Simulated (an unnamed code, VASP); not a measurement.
# Cross-check of ZrSe3 between VASP and the unnamed code, part 2 of 2

One calculation is typed for both programs; each brings its own data sets. How far apart do they land? The cell is taken from a series of runs on this material, whose earlier steps may have relaxed, scaled, displaced or heated it; both programs get it as it stands.

VASP 6.6.1 and the unnamed code.

So far. Step 2 (VASP: single point, HSE06, spin-orbit coupling): The k-mesh is coarse for exact exchange; levels may shift by about 0.1 eV on a finer one.

### Step 3. The unnamed code: single point, HSE06, spin-orbit coupling

Level of this step: the unnamed code beside VASP: Kohn-Sham DFT, plane waves, HSE06, spin-orbit coupling (unnamed code).

The unnamed code runs on its fully relativistic PAW (standard-fr) files.

The same cell, functional, mesh and smearing now go to the unnamed code, which takes its cutoff from its data sets.

Input file input.yaml:

```yaml
crystal:
  lattice:
    - [5.4109, 0.0, 0.0]
    - [0.0, 3.7488, 0.0]
    - [-1.2294209091, 0.0, 9.3636349901]
  atoms:
    - { symbol: Zr, position: [0.285, 0.25, 0.656] }
    - { symbol: Zr, position: [0.715, 0.75, 0.344] }
    - { symbol: Se, position: [0.762, 0.25, 0.554] }
    - { symbol: Se, position: [0.238, 0.75, 0.446] }
    - { symbol: Se, position: [0.456, 0.25, 0.174] }
    - { symbol: Se, position: [0.544, 0.75, 0.826] }
    - { symbol: Se, position: [0.888, 0.25, 0.169] }
    - { symbol: Se, position: [0.112, 0.75, 0.831] }
kpoints:
  mp_grid: { grid: [2, 4, 2] }
  band_path:
    path:
      - [0.0, 0.0, 0.0]
      - [0.0, 0.5, 0.0]
      - [0.0, 0.5, 0.5]
      - [0.0, 0.0, 0.5]
      - [-0.5, 0.0, 0.5]
      - [-0.5, 0.5, 0.5]
      - [-0.5, 0.5, 0.0]
      - [-0.5, 0.0, 0.0]
      - [-0.1, 0.0, 0.0]
    npoints: 1
hamiltonian:
  xc: hse06
scf:
  occupations: { method: fermi_dirac, width: 0.02 }
  n_extra_bands: 12
magnetization:
  noncollinear: true
  spin_orbit: true
output:
  eigenvalues: true
```

Command:

```
$ dft run input.yaml --threads 3 --pin off --max-ram 92160MiB --backend cuda --events-out ev --progress --plain --runs-dir out --devices 1 --max-vram 13GiB
```

Numbers of over 12 decimals in the logs are rounded to 6 here.

The log of the run:

```text
scf.n_extra_bands = 12 over 120 filled bands (N_el = 120.0): the run solves 132 bands
GPUs: using 1 of 1 available (devices: 1).
Engine: dft, x86_64-unknown-linux-gnu
Pseudopotentials: kind: paw_fr
Pseudopotential: Zr, paw_fr, valence charge 12, recommended cutoff 420 eV (normal), Zr.paw#standard-fr
Pseudopotential: Se, paw_fr, valence charge 16, recommended cutoff 420 eV (normal), Se.paw#standard-fr
Functional definition: HSE06
  parameter a = 0.25
  parameter omega = 0.11/bohr
  exchange = pbe_x - a*pbe_x_sr(omega) + a*exact_x_sr(omega)
  correlation = pbe_c
non-collinear run that drives no moment, with spin-orbit: no starting moment large enough to seed its density (crystal.atoms[].spin), no starting occupations that ask for one, no magnetisation constraint and no magnetic field, so the semilocal B_xc is pinned to zero
device memory: the entry about to start is reckoned to put 5.4 GiB on a device that reports 35.4 GiB free (of which the cap on the GPU budget leaves the run 13.0 GiB)
GPU FFT provider: cuFFT
GPU libraries: cuBLAS 13.8.2, cuFFT 12.4.0, cuSOLVER 12.3.4
Crystal: 8 atoms, lattice volume = 189.936 Å³
Basis set: ecut = 420 eV, 3689 PW (Γ)
Bands: 132, of which v1, the nominal top of the filled ones, is band 120 counted from 1 (119 counted from 0)
Symmetry: 4 space group operations + 4 with time reversal
Magnetic group: BNS 11.51 (UNI 58), of the structure as read, at distance tolerance 5.7e-5 Å
k-points: 12 of 16
Projection manifold: j_resolved (fully-relativistic pseudo-atomic orbitals)
Non-local potential: Zr, projectors of the file, l = 0: 3, l = 1: 4, l = 2: 4, l = 3: 4
Non-local potential: Se, projectors of the file, l = 0: 2, l = 1: 4, l = 2: 6, l = 3: 2
PAW form: soft (Blöchl's): semilocal exchange-correlation on the pseudo side does not see the compensation charge
PAW frozen core: Zr, regenerated for the run's functional, and the local potential with it (the file was generated under x = pbe(κ = 0.804, μ = 0.219515), c = pbe(β = 0.066725))
PAW frozen core: Se, regenerated for the run's functional, and the local potential with it (the file was generated under x = pbe(κ = 0.804, μ = 0.219515), c = pbe(β = 0.066725))
PAW one-centre angular grid: Zr, 590 points (default); XC on 96 Gauss nodes
PAW one-centre angular grid: Se, 590 points (default); XC on 193 of its mesh's 2701 points in the sphere
Initial density: superposition of atomic densities (chi_scale 0.1, normalization cell, long waves kept (reshape's long-wave potential 0.65 eV rms))
Initial wavefunctions: pseudopotential atomic-orbital guess
GPU buffer pool allocated for 69120 grid points (all kernels)
GPU transforms: local potential and band sums: pruned to the plane-wave sphere, on 40×25×64
Functional: x = pbe(κ = 0.804, μ = 0.219515), c = pbe(β = 0.066725), warm-up for x = pbe(κ = 0.804, μ = 0.219515) + 0.25 (exact − pbe) at short range (hse, ω = 0.207870 Å⁻¹), c = pbe(β = 0.066725); HSE06 as pw.x's `hse` composes it (authors' and Libxc's form: `xc: wpbeh`)
SCF iter   1: F=—  HF=-41207.177105 eV  |F-HF|=—  |Δ(HF+E_count)|=         —  Δρ=1.15e-1  dr2=1.45e2  dr2_m=0.00e0 (ungated)  ethr=1.00e-1  |M|=0.00e0 ∫|m|=0.00e0 μB  |m|>n=0.0e0 m-floor=0.0e0 τ_xc=0.0e0  β_m=0.30  ⟨swp⟩=3.4  Hψ=5389  notcnv=0
preconditioner: auto → none  [insulator: Δε(μ)=0.073 eV  Ē_g=6.565 eV  σ=0.020 eV  W_gap=0.72  n_scr=52 (ndim 8)  ℏωp=17.9 eV  f_vac=0.032  D(μ)=3.11/eV (n_scr^D=14)]
SCF iter   2: F=—  HF=-41226.641074 eV  |F-HF|=—  |Δ(HF+E_count)|=    1.95e1  Δρ=1.20e-1  dr2=2.67e2  dr2_m=0.00e0 (ungated)  ethr=1.00e-1  |M|=0.00e0 ∫|m|=0.00e0 μB  |m|>n=0.0e0 m-floor=0.0e0 τ_xc=0.0e0  β_m=0.17  ⟨swp⟩=6.2  Hψ=4363  notcnv=0  defer=10
preconditioner: auto → Kerker (q_TF=auto, 2.527 Å⁻¹)  [metal: Δε(μ)=0.019 eV  Ē_g=8.066 eV  σ=0.020 eV  W_gap=0.22  n_scr=52 (ndim 8)  ℏωp=17.0 eV  f_vac=0.061  D(μ)=5.46/eV (n_scr^D=40)]
spin=Noncollinear: Kerker preconditioning applied to the charge; magnetization (m_x, m_y, m_z) channels mix plain (no charge-response kernel on spin).
SCF iter   3: F=—  HF=-41195.988627 eV  |F-HF|=—  |Δ(HF+E_count)|=    3.07e1  Δρ=5.08e-2  dr2=3.14e1  dr2_m=0.00e0 (ungated)  ethr=1.00e-1  |M|=0.00e0 ∫|m|=0.00e0 μB  |m|>n=0.0e0 m-floor=0.0e0 τ_xc=0.0e0  β_m=0.18  ⟨swp⟩=5.6  Hψ=3789  notcnv=0  defer=18
iter 4 solved again at ethr=1.25e-3 eV; its pass at ethr=2.62e-2 eV (dr2=1.50e0 eV) is discarded
SCF iter   4: F=—  HF=-41193.207204 eV  |F-HF|=—  |Δ(HF+E_count)|=    2.78e0  Δρ=2.51e-2  dr2=1.48e0  dr2_m=0.00e0 (ungated)  ethr=1.25e-3  |M|=0.00e0 ∫|m|=0.00e0 μB  |m|>n=0.0e0 m-floor=0.0e0 τ_xc=0.0e0  β_m=0.59  ⟨swp⟩=4.5  Hψ=7350  notcnv=0  defer=5
SCF iter   5: F=—  HF=-41192.927749 eV  |F-HF|=—  |Δ(HF+E_count)|=   2.79e-1  Δρ=1.29e-2  dr2=3.99e-1  dr2_m=0.00e0 (ungated)  ethr=1.23e-3  |M|=0.00e0 ∫|m|=0.00e0 μB  |m|>n=0.0e0 m-floor=0.0e0 τ_xc=0.0e0  β_m=0.80  ⟨swp⟩=4.5  Hψ=3617  notcnv=0  defer=6
[...]
Frozen-core exchange: fock
SCF iter   1: F=—  HF=-41197.605573 eV  |F-HF|=—  |Δ(HF+E_count)|=         —  Δρ=5.69e-5  dr2=4.79e-6  dr2_m=0.00e0 (ungated)  ethr=1.75e-6  |M|=0.00e0 ∫|m|=0.00e0 μB  |m|>n=0.0e0 m-floor=0.0e0 τ_xc=0.0e0  β_m=0.30  ⟨swp⟩=4.8  Hψ=3432  notcnv=0
preconditioner: auto → none  [insulator: Δε(μ)=1.055 eV  Ē_g=8.958 eV  σ=0.020 eV  W_gap=1.00  n_scr=52 (ndim 8)  ℏωp=17.9 eV  f_vac=0.063  D(μ)=0.00/eV (n_scr^D=0)]
SCF iter   2: F=—  HF=-41197.605585 eV  |F-HF|=—  |Δ(HF+E_count)|=   1.23e-5  Δρ=4.18e-5  dr2=3.28e-6  dr2_m=0.00e0 (ungated)  ethr=3.58e-9  |M|=0.00e0 ∫|m|=0.00e0 μB  |m|>n=0.0e0 m-floor=0.0e0 τ_xc=0.0e0  β_m=0.30  ⟨swp⟩=4.9  Hψ=6018  notcnv=0
SCF iter   3: F=—  HF=-41197.605585 eV  |F-HF|=—  |Δ(HF+E_count)|=   7.25e-7  Δρ=2.61e-5  dr2=9.49e-7  dr2_m=0.00e0 (ungated)  ethr=2.58e-9  |M|=0.00e0 ∫|m|=0.00e0 μB  |m|>n=0.0e0 m-floor=0.0e0 τ_xc=0.0e0  β_m=0.53  ⟨swp⟩=3.0  Hψ=3304  notcnv=0
SCF iter   4: F=—  HF=-41197.605585 eV  |F-HF|=—  |Δ(HF+E_count)|=   1.64e-7  Δρ=5.57e-6  dr2=3.18e-7  dr2_m=0.00e0 (ungated)  ethr=6.38e-10  |M|=0.00e0 ∫|m|=0.00e0 μB  |m|>n=0.0e0 m-floor=0.0e0 τ_xc=0.0e0  β_m=0.56  ⟨swp⟩=4.0  Hψ=3506  notcnv=0
SCF iter   5: F=-41197.605586 eV  HF=-41197.605586 eV  |F-HF|=4.65e-8  |Δ(HF+E_count)|=   1.30e-6  Δρ=4.00e-6  dr2=5.44e-8  dr2_m=0.00e0 (ungated)  ethr=1.48e-10  |M|=0.00e0 ∫|m|=0.00e0 μB  |m|>n=0.0e0 m-floor=0.0e0 τ_xc=0.0e0  ⟨swp⟩=5.3  Hψ=4432  notcnv=0  defer=4
SCF 3 converged in 5 iterations: F = -41197.605586 eV  dr2 = 5.44e-8
hybrid outer 2: dexx = +7.679e-6 eV, tail = 2.87e-7 eV, Δε = 2.61e-3 eV (about 1.31e-4 eV left of the loop's levels)
device memory: the entry about to start is reckoned to put 2.1 GiB on a device that reports 37.4 GiB free (of which the cap on the GPU budget leaves the run 13.0 GiB)
NSCF: frozen V_eff on 9 k-points
hybrid SCF converged: 2 outer / 12 inner (+12 warm-up), last move |dexx| = 7.68e-6 eV, tail = 2.87e-7 eV
Magnetization: |M| = 0.0000 μB,  M = (+0.0000, +0.0000, +0.0000) μB
Absolute magnetization: 0.0000 μB (∫|m|)
  site 0: m = (+0.0000, +0.0000, +0.0000) μB, |m| = 0.0000 μB  (R = 1.12 Å)
  site 1: m = (+0.0000, +0.0000, +0.0000) μB, |m| = 0.0000 μB  (R = 1.12 Å)
  site 2: m = (+0.0000, +0.0000, +0.0000) μB, |m| = 0.0000 μB  (R = 1.12 Å)
  site 3: m = (+0.0000, +0.0000, +0.0000) μB, |m| = 0.0000 μB  (R = 1.12 Å)
  site 4: m = (+0.0000, +0.0000, +0.0000) μB, |m| = 0.0000 μB  (R = 0.97 Å)
  site 5: m = (+0.0000, +0.0000, +0.0000) μB, |m| = 0.0000 μB  (R = 0.97 Å)
  site 6: m = (+0.0000, +0.0000, +0.0000) μB, |m| = 0.0000 μB  (R = 0.97 Å)
  site 7: m = (+0.0000, +0.0000, +0.0000) μB, |m| = 0.0000 μB  (R = 0.97 Å)
Free energy (F): -41197.605587 eV
Frozen-core exchange: fock
Harris-Foulkes:  -41197.605587 eV  (|F-HF|=4.65e-8)
Internal energy: -41197.605587 eV  (E = F + TS)
E sigma→0 (E₀):  -41197.605587 eV
Fermi energy:    9.718253 eV
--- Per-component energies (eV) ---
  E_band       = -2792.376161
  E_kinetic    = 1375.840756
  E_local      = -16401.843899  (includes V_loc(G=0)·N_el)
  E_nonlocal   = -3421.391452
  E_hartree    = 7904.037076
  E_xc         = -765.060899
  E_vxc        = -780.338092  (∫ρ·V_xc dr)
  E_exx        = -472.860064  (= α·E_x^exact, valence–valence)
  E_paw        = -17085.718858  (= ΣΔE_a)
  E_vpaw       = 1572.994137  (= ΣTr[D̂ρ^β])
  E_aug_tail   = -0.003556  (compensation charges beyond the density's cutoff)
  E_ewald      = -12323.410640
  E_core_change = -7.194050  (= ΣΔE_core)
  E_smearing   = -0.000000  (= −TS)
  E_closure    = -0.000000  (closes the sum)
  Σ components = -41197.605587   (vs F -41197.605587, Δ=-7.28e-12)
--- Band table (eV; the first three rows and the last of 12) ---
  k-point 0: bands = [... 116 lower, 8.9841, 8.9841, 9.1918, 9.1918, 10.5665, 10.5665, 11.0426, 11.0426, ... 8 higher]
  k-point 1: bands = [... 116 lower, 8.8918, 8.8918, 9.1221, 9.1221, 10.4376, 10.4376, 11.1998, 11.1998, ... 8 higher]
  k-point 2: bands = [... 116 lower, 8.0533, 8.0533, 8.1840, 8.1840, 11.8182, 11.8182, 12.0746, 12.0746, ... 8 higher]
  k-point 11: bands = [... 116 lower, 7.6053, 7.6053, 7.6053, 7.6053, 10.6003, 10.6003, 10.6003, 10.6003, ... 8 higher]
```

Elapsed: 2.4 min, on 1 × NVIDIA H100 80GB HBM3 (shared by up to 6 runs) with 3 threads of AMD EPYC 7R13 (Zen 3), shared host; peak memory 2.5 GiB.

Reading the cycles: dr2 is the Hartree energy of the density residual (eV), the measure of convergence; HF is the Harris–Foulkes estimate of the energy, which meets the free energy F at convergence.

### Step 4. Comparison

Known differences besides the potentials themselves: spin-orbit coupling enters by fully relativistic files in the unnamed code and inside the spheres in VASP; exact exchange at q = 0 is treated differently, which shows on coarse meshes; VASP keeps PBE cores, the unnamed code makes them for the functional; the data sets hold 120 valence electrons in the unnamed code (on its fully relativistic PAW (standard-fr) files) and 60 in VASP; the cutoff is 420 eV in the unnamed code and 400 eV in VASP; VASP takes a coarser grid for exact exchange (PRECFOCK = Fast). Total energies have different zeros and are not compared.

Both answers:

```
              quantity  unnamed  VASP  difference
gap on the k mesh (eV)   1.054  1.072      -0.018
```

A gap on the mesh is an upper bound, since the band edges may lie between its points.

### Step 5. What came out

* difference in gap on the k mesh (single point, HSE06, spin-orbit coupling): -0.018 eV

In words: The difference in gap on the k mesh is -0.018 eV (single point, HSE06, spin-orbit coupling), within the 0.08 eV picked in this series as the mark of a large difference. The data sets hold unlike numbers of valence electrons (120 in the unnamed code and 60 in VASP), so part of the differences may come from the potentials. How closely two codes agree says nothing of how well the functional describes the real material.

[Lines on the potential files, build, host, timing and source positions are cut from VASP's logs without a mark.]

[Logs are printed without paths, hosts, clocks, repeated set-up lines and the standing remarks that a program may print on its own settings, such as how far it seeks lower states.]

[Hosts, paths, dates, database ids (printed as entryN), source tags and the programs' standing remarks are cut or masked in the printed files.]

[VASP runs that did not converge can be left out without a line of their own.]
